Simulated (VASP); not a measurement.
# ZnFe (P4/mmm) in VASP: notebook

ZnFe is run at these levels: r2SCAN; tasks: single point.

Program: VASP 6.6.1. These are calculated values, not measurements. Logs are shortened: lines on timing, memory, paths and dates and some standing lists are left out, and cuts for length are marked.

### 1 The cell of the first run

The structure is tetragonal, space group P4/mmm (No. 123). The conventional cell has a = 2.542 Å, b = 2.542 Å, c = 3.870 Å, α = 90.00°, β = 90.00°, γ = 90.00°. Within 3.4 Å of Zn (site symmetry 4/mmm) lie 4 Zn at 2.54 Å and 8 Fe at 2.64 Å. Fe (site symmetry 4/mmm) has 4 Fe at 2.54 Å and 8 Zn at 2.64 Å within 3.4 Å.

### 2 Single point, r2SCAN, collinear spin, ferromagnetic start

Contents of POSCAR:

```
ZnFe
1.0
    2.5416021500      0.0000000000      0.0000000000
    0.0000000000      2.5416021500      0.0000000000
    0.0000000000      0.0000000000      3.8701513400
Zn Fe
1 1
Direct
    0.5000000000      0.5000000000      0.5000000000
    0.0000000000      0.0000000000      0.0000000000
```

Contents of INCAR.step1:

```
ALGO = Normal
EDIFF = 1E-4
ENCUT = 520
GGA = PE
ISMEAR = -1
ISPIN = 2
LASPH = True
LCHARG = False
LMAXMIX = 4
LREAL = False
LWAVE = True
MAGMOM = 0 2.77
NBANDS = 21
NELM = 150
NUPDOWN = 2.77
PREC = Accurate
SIGMA = 0.08
```

Contents of INCAR.step2:

```
ALGO = Normal
EDIFF = 1E-6
ENCUT = 520
ISIF = 2
ISMEAR = -1
ISPIN = 2
ISTART = 1
LASPH = True
LCHARG = True
LELF = True
LMAXMIX = 4
LMIXTAU = True
LORBIT = 11
LREAL = False
LVHAR = True
LWAVE = False
MAGMOM = 0 2.77
METAGGA = R2SCAN
NBANDS = 21
NELM = 150
NUPDOWN = 2.77
PREC = Accurate
SIGMA = 0.08
```

Contents of KPOINTS:

```
k-points
0
Gamma
  11 11 8
```

Potentials or basis: VASP PAW PBE potentials, release 64 (Zn, Fe).

Launch:

```console
$ cat potpaw_PBE.64/Zn/POTCAR potpaw_PBE.64/Fe/POTCAR > POTCAR
$ cp INCAR.step1 INCAR
$ mpirun -np 1 vasp_std > vasp.out
$ cp INCAR.step2 INCAR
$ mpirun -np 1 vasp_std > vasp.out
```

OUTCAR:

```text
EDIFF = 1E-6
   ENCUT = 520
   ISIF = 2
   ISMEAR = -1
   ISPIN = 2
   ISTART = 1
   LASPH = True
   LORBIT = 11
   LREAL = False
   METAGGA = R2SCAN
   NELM = 150
   NUPDOWN = 2.77
   PREC = Accurate

 ion  position               nearest neighbor table
   1  0.500  0.500  0.500-   2 2.64   2 2.64   2 2.64   2 2.64   2 2.64   2 2.64   2 2.64   2 2.64

   2  0.000  0.000  0.000-   1 2.64   1 2.64   1 2.64   1 2.64   1 2.64   1 2.64   1 2.64   1 2.64

  LATTYP: Found a simple tetragonal cell.
 ALAT       =     2.5416021500
 C/A-ratio  =     1.5227211466

  Lattice vectors:

 A1 = (   2.5416021500,   0.0000000000,   0.0000000000)
 A2 = (   0.0000000000,   2.5416021500,   0.0000000000)
 A3 = (   0.0000000000,   0.0000000000,   3.8701513400)

Analysis of symmetry for initial positions (statically):
=====================================================================
 Subroutine PRICEL returns:
 Original cell was already a primitive cell.

 Routine SETGRP: Setting up the symmetry group for a
 simple tetragonal supercell.

 Subroutine GETGRP returns: Found 16 space group operations
 (whereof 16 operations were pure point group operations)
 out of a pool of 16 trial point group operations.

The static configuration has the point symmetry D_4h.

Analysis of symmetry for dynamics (positions and initial velocities):
=====================================================================
 Subroutine PRICEL returns:
 Original cell was already a primitive cell.

 Routine SETGRP: Setting up the symmetry group for a
 simple tetragonal supercell.

 Subroutine GETGRP returns: Found 16 space group operations
 (whereof 16 operations were pure point group operations)
 out of a pool of 16 trial point group operations.

The dynamic configuration has the point symmetry D_4h.

Analysis of structural, dynamic, and magnetic symmetry:
=====================================================================
 Subroutine PRICEL returns:
 Original cell was already a primitive cell.

 Routine SETGRP: Setting up the symmetry group for a
 simple tetragonal supercell.

 Subroutine GETGRP returns: Found 16 space group operations
 (whereof 16 operations were pure point group operations)
 out of a pool of 16 trial point group operations.

The overall configuration has the point symmetry D_4h.

 Subroutine INISYM returns: Found 16 space group operations
 (whereof 16 operations are pure point group operations),
 and found     1 'primitive' translations

----------------------------------------------------------------------------------------

                                     Primitive cell

  volume of cell :      25.0002

  direct lattice vectors                    reciprocal lattice vectors
     2.541602150  0.000000000  0.000000000     0.393452610  0.000000000  0.000000000
     0.000000000  2.541602150  0.000000000     0.000000000  0.393452610  0.000000000
     0.000000000  0.000000000  3.870151340     0.000000000  0.000000000  0.258387828

  length of vectors
     2.541602150  2.541602150  3.870151340     0.393452610  0.393452610  0.258387828

  position of ions in fractional coordinates (direct lattice)
     0.500000000  0.500000000  0.500000000
     0.000000000  0.000000000  0.000000000

  ion indices of the primitive-cell ions
   primitive index   ion index
                 1           1
                 2           2

----------------------------------------------------------------------------------------

 KPOINTS: k-points

Automatic generation of k-mesh.
 Grid dimensions read from file:
 generate k-points for:   11   11    8

 Generating k-lattice:

  Cartesian coordinates                     Fractional coordinates (reciprocal lattice)
     0.035768419  0.000000000  0.000000000     0.090909091  0.000000000  0.000000000
     0.000000000  0.035768419  0.000000000     0.000000000  0.090909091  0.000000000
     0.000000000  0.000000000  0.032298479     0.000000000  0.000000000  0.125000000

  Length of vectors
     0.035768419  0.035768419  0.032298479

  Shift w.r.t. Gamma in fractional coordinates (k-lattice)
     0.000000000  0.000000000  0.000000000

 Subroutine IBZKPT returns following result:
 ===========================================

 Found    105 irreducible k-points:

 Following reciprocal coordinates:
            Coordinates               Weight
  0.000000  0.000000  0.000000      1.000000
  0.090909  0.000000  0.000000      4.000000
  0.181818  0.000000  0.000000      4.000000
  0.272727  0.000000  0.000000      4.000000
  0.363636  0.000000  0.000000      4.000000
  0.454545  0.000000  0.000000      4.000000
[... 16 lines left out ...]
  0.090909  0.000000  0.125000      8.000000
  0.181818  0.000000  0.125000      8.000000
 [... further k-points ...]
   k-points           NKPTS =    105   k-points in BZ     NKDIM =    105   number of bands    NBANDS=     21
   number of dos      NEDOS =    301   number of ions     NIONS =      2
   total plane-waves  NPLWV =  12000
   dimension x,y,z NGX =    20 NGY =   20 NGZ =   30
   dimension x,y,z NGXF=    40 NGYF=   40 NGZF=   60
   ions per type =               1   1
   NGX,Y,Z   is equivalent  to a cutoff of  13.08, 13.08, 12.89 a.u.
   NGXF,Y,Z  is equivalent  to a cutoff of  26.16, 26.16, 25.77 a.u.
 SYSTEM =  unknown system
   PREC   = accura    normal or accurate (medium, high low for compatibility)
   ISTART =      1    job   : 0-new  1-cont  2-samecut
   ICHARG =      0    charge: 1-file 2-atom 10-const
   ISPIN  =      2    spin polarized calculation?
   LNONCOLLINEAR =      F non collinear calculations
   LSORBIT =      F    spin-orbit coupling
   LASPH  =      T    aspherical Exc in radial PAW
   ENCUT  =  520.0 eV  38.22 Ry    6.18 a.u.   4.73  4.73  7.20*2*pi/ulx,y,z
   NELM   =    150;   NELMIN=  2; NELMDL=  0     # of ELM steps
   EDIFF  = 0.1E-05   stopping-criterion for ELM
   LREAL  =      F    real-space projection
   EDIFFG = 0.1E-04   stopping-criterion for IOM
   NSW    =      0    number of steps for IOM
   IBRION =     -1    ionic relax: 0-MD 1-quasi-New 2-CG
   NFREE  =      0    steps in history (QN), initial steepest desc. (CG)
   ISIF   =      2    stress and relaxation
   ISYM   =      2    0-nonsym 1-usesym 2-fastsym
   POTIM  = 0.5000    time-step for ionic-motion
   TEBEG  =    0.0;   TEEND  =   0.0 temperature during run
   PSTRESS=    0.0 pullay stress
   NELECT =      20.0000    total number of electrons
   NUPDOWN=       2.7700    fix difference up-down
   EMIN   =  10.00;   EMAX   =-10.00  energy-range for DOS
   EFERMI =   0.00;   METHOD = LEGACY
   ISMEAR =    -1;   SIGMA  =   0.08  broadening in eV -4-tet -1-fermi 0-gaus
   EFERMI_NEDOS =   21; number of points for ismear=-14 and -15
   IALGO  =     38    algorithm
   IMIX   =      4    mixing-type and parameters
     AMIX     =   0.40;   BMIX     =  1.00
     AMIX_MAG =   1.60;   BMIX_MAG =  1.00
  volume/ion in A,a.u.               =      12.50        84.35
  Fermi-wavevector in a.u.,A,eV,Ry     =   1.519744  2.871900 31.424317  2.309622
  Thomas-Fermi vector in A             =   2.628689
   LORBIT       =     11    0 simple, 1 ext, 2 COOP (PROOUT), +10 PAW based schemes
   METAGGA = R2SCAN    functional components
   LHFCALC =     F    Hartree Fock is set to
   AEXX    =    0.0000 exact exchange contribution
   IVDW    =     0    specifies the selected vdW correction
   LEPSILON=     F    determine dielectric tensor
   LRPA    =     F    only Hartree local field effects (RPA)
 spin polarized calculation
  energy-cutoff  :      520.00
  volume of cell :       25.00
 maximum number of plane-waves:       686
 NGX is ok and might be reduce to    20
   NGX =  9   NGY =  9   NGZ = 15

 number of electron      19.9999986 magnetization       2.7699999

 Free energy of the ion-electron system (eV)
  ---------------------------------------------------
  ext. energy  EPLUGINS =         0.00000000
  ---------------------------------------------------
  free energy    TOTEN  =       -23.26385417 eV

  energy without entropy =      -23.24215707  energy(sigma->0) =      -23.25300562

 E-fermi :   4.5350     XC(G=0): -13.7535

 val. band max:        4.9481151215   @ k =   0.3636   0.0000   0.2500
 cond. band min:       4.5358349774   @ k =   0.1818   0.1818   0.2500
 fundamental gap:     -0.4122801441
 Fermi energy:         4.9665426127

 spin component 1

 k-point     1 :       0.0000    0.0000    0.0000
  band No.  band energies     occupation
      1      -5.9142      1.00000
      2      -3.7414      1.00000
      3      -3.5723      1.00000
      4      -2.6355      1.00000
      5      -2.6355      1.00000
      6      -2.3626      1.00000
[... 13 lines left out ...]
     20      29.4884      0.00000
     21      29.4884      0.00000
[... 529 lines left out ...]
 k-point    24 :       0.1818    0.0000    0.1250
  band No.  band energies     occupation
      1      -4.9477      1.00000
      2      -3.5644      1.00000
      3      -3.3210      1.00000
      4      -2.8515      1.00000
      5      -2.5952      1.00000
      6      -2.4863      1.00000
[... 13 lines left out ...]
     20      28.7141      0.00000
     21      30.7069      0.00000

 [... further k-points ...]

 spin component 2

 k-point     1 :       0.0000    0.0000    0.0000
  band No.  band energies     occupation
      1      -6.1165      1.00000
      2      -3.7631      1.00000
      3      -3.5738      1.00000
      4      -2.5544      1.00000
      5      -2.5544      1.00000
      6      -2.3200      1.00000
[... 13 lines left out ...]
     20      30.5246      0.00000
     21      30.5247      0.00000
[... 529 lines left out ...]
 k-point    24 :       0.1818    0.0000    0.1250
  band No.  band energies     occupation
      1      -5.1255      1.00000
      2      -3.5911      1.00000
      3      -3.3375      1.00000
      4      -2.8052      1.00000
      5      -2.5246      1.00000
      6      -2.4473      1.00000
[... 13 lines left out ...]
     20      29.6761      0.00000
     21      31.2008      0.00000

 [... further k-points ...]

------------------------ aborting loop because EDIFF is reached ----------------------------------------

  FORCE on cell =-STRESS in cart. coord.  units (eV):
  Direction    XX          YY          ZZ          XY          YZ          ZX
  --------------------------------------------------------------------------------------
  -------------------------------------------------------------------------------------
  Total        0.4660251      0.4660251      0.4583822      0.0000000     -0.0000000     -0.0000000
  in kB       29.8659834     29.8659834     29.3761736      0.0000000     -0.0000000     -0.0000000
  external PRESSURE =      29.7027135 kB  Pullay stress =       0.0000000 kB

 VOLUME and BASIS-vectors are now :
 -----------------------------------------------------------------------------
  energy-cutoff  :      520.00
  volume of cell :       25.00
      direct lattice vectors                 reciprocal lattice vectors
     2.541602150  0.000000000  0.000000000     0.393452610  0.000000000  0.000000000
     0.000000000  2.541602150  0.000000000     0.000000000  0.393452610  0.000000000
     0.000000000  0.000000000  3.870151340     0.000000000  0.000000000  0.258387828

 POSITION                                       TOTAL-FORCE (eV/Angst)
 -----------------------------------------------------------------------------------
      1.27080      1.27080      1.93508         0.000000      0.000000      0.000000
      0.00000      0.00000      0.00000         0.000000      0.000000      0.000000
 -----------------------------------------------------------------------------------
    total drift:                               -0.000000      0.000000      0.000000

  FREE ENERGIE OF THE ION-ELECTRON SYSTEM (eV)
  ---------------------------------------------------
  free  energy   TOTEN  =       -23.2638541740 eV

  energy  without entropy=      -23.2421570683  energy(sigma->0) =      -23.25300562

 total charge

# of ion       s       p       d       tot
------------------------------------------
    1        0.623   0.627   9.734  10.984
    2        0.429   0.491   6.150   7.070
--------------------------------------------------
tot          1.052   1.118  15.884  18.054

 magnetization (x)

# of ion       s       p       d       tot
------------------------------------------
    1       -0.023  -0.073   0.020  -0.076
    2        0.027   0.003   2.861   2.891
--------------------------------------------------
tot          0.004  -0.070   2.881   2.815
```

It took 2.6 min on 1 thread of Intel Xeon 6975P-C (Granite Rapids), shared host; peak memory 0.21 GiB.

What came out:

* Free energy: -23.2639 eV
* Pressure: 3.0 GPa
* Net moment: 2.77 μB per cell
* Site moments: Zn -0.08; Fe +2.89 μB
* Valence electrons inside the program's atomic spheres: Zn 10.98; Fe 7.07

Caveat: the PAW data sets were made with another functional, which shifts forces and pressure a little; the total moment is fixed, so each spin has its own Fermi level and the state may be an excited one.

### 3 Single point, r2SCAN, collinear spin, ferromagnetic start

POSCAR is that of step 2.

Contents of INCAR.step1:

```
SYSTEM = ZnFe
PREC = Accurate ; ENCUT = 520
ISMEAR = -1 ; SIGMA = 0.08
LREAL = .FALSE. ; LASPH = .TRUE.
NELM = 150 ; ISPIN = 2
MAGMOM = 0 3.15 ; NUPDOWN = 3.15
LMAXMIX = 4 ; NBANDS = 21
GGA = PE ; ALGO = Normal
EDIFF = 1E-4 ; LWAVE = .TRUE.
LCHARG = .FALSE.
```

Contents of INCAR.step2:

```
SYSTEM = ZnFe
PREC = Accurate ; ENCUT = 520
EDIFF = 1E-7 ; ISMEAR = -1
SIGMA = 0.08 ; LREAL = .FALSE.
LASPH = .TRUE. ; NELM = 150
ALGO = Normal ; ISIF = 2
LWAVE = .FALSE. ; LCHARG = .FALSE.
ISPIN = 2 ; MAGMOM = 0 3.15
LORBIT = 11 ; NUPDOWN = 3.15
LMAXMIX = 4 ; METAGGA = R2SCAN
LMIXTAU = .TRUE. ; NBANDS = 21
ISTART = 1
```

Contents of KPOINTS:

```
Automatic mesh
0
G
  11 11 8
  0 0 0
```

Potentials or basis: VASP PAW PBE potentials, release 64 (Zn, Fe).

Launch:

```console
$ cat potpaw_PBE.64/Zn/POTCAR potpaw_PBE.64/Fe/POTCAR > POTCAR
$ cp INCAR.step1 INCAR
$ mpirun -np 1 vasp_std > vasp.out
$ cp INCAR.step2 INCAR
$ mpirun -np 1 vasp_std > vasp.out
```

Wall time 3.2 min (1 thread of Intel Xeon 6975P-C (Granite Rapids), shared host); peak memory 0.21 GiB.

It converged, with:

- Free energy: -23.1094 eV
- Pressure: 7.0 GPa
- Net moment: 3.15 μB per cell
- Site moments: Zn -0.01; Fe +3.13 μB
- Valence electrons inside the program's atomic spheres: Zn 11.00; Fe 7.04

Stress tensor (GPa, compression positive):
```
7.79 0.00 0.00
0.00 7.79 0.00
0.00 0.00 5.47
```

Caveat: the cell stands under pressure; the PAW data sets were made with another functional, which shifts forces and pressure a little; the total moment is fixed, so each spin has its own Fermi level and the state may be an excited one.

(Part 1 of 2 ends here.)
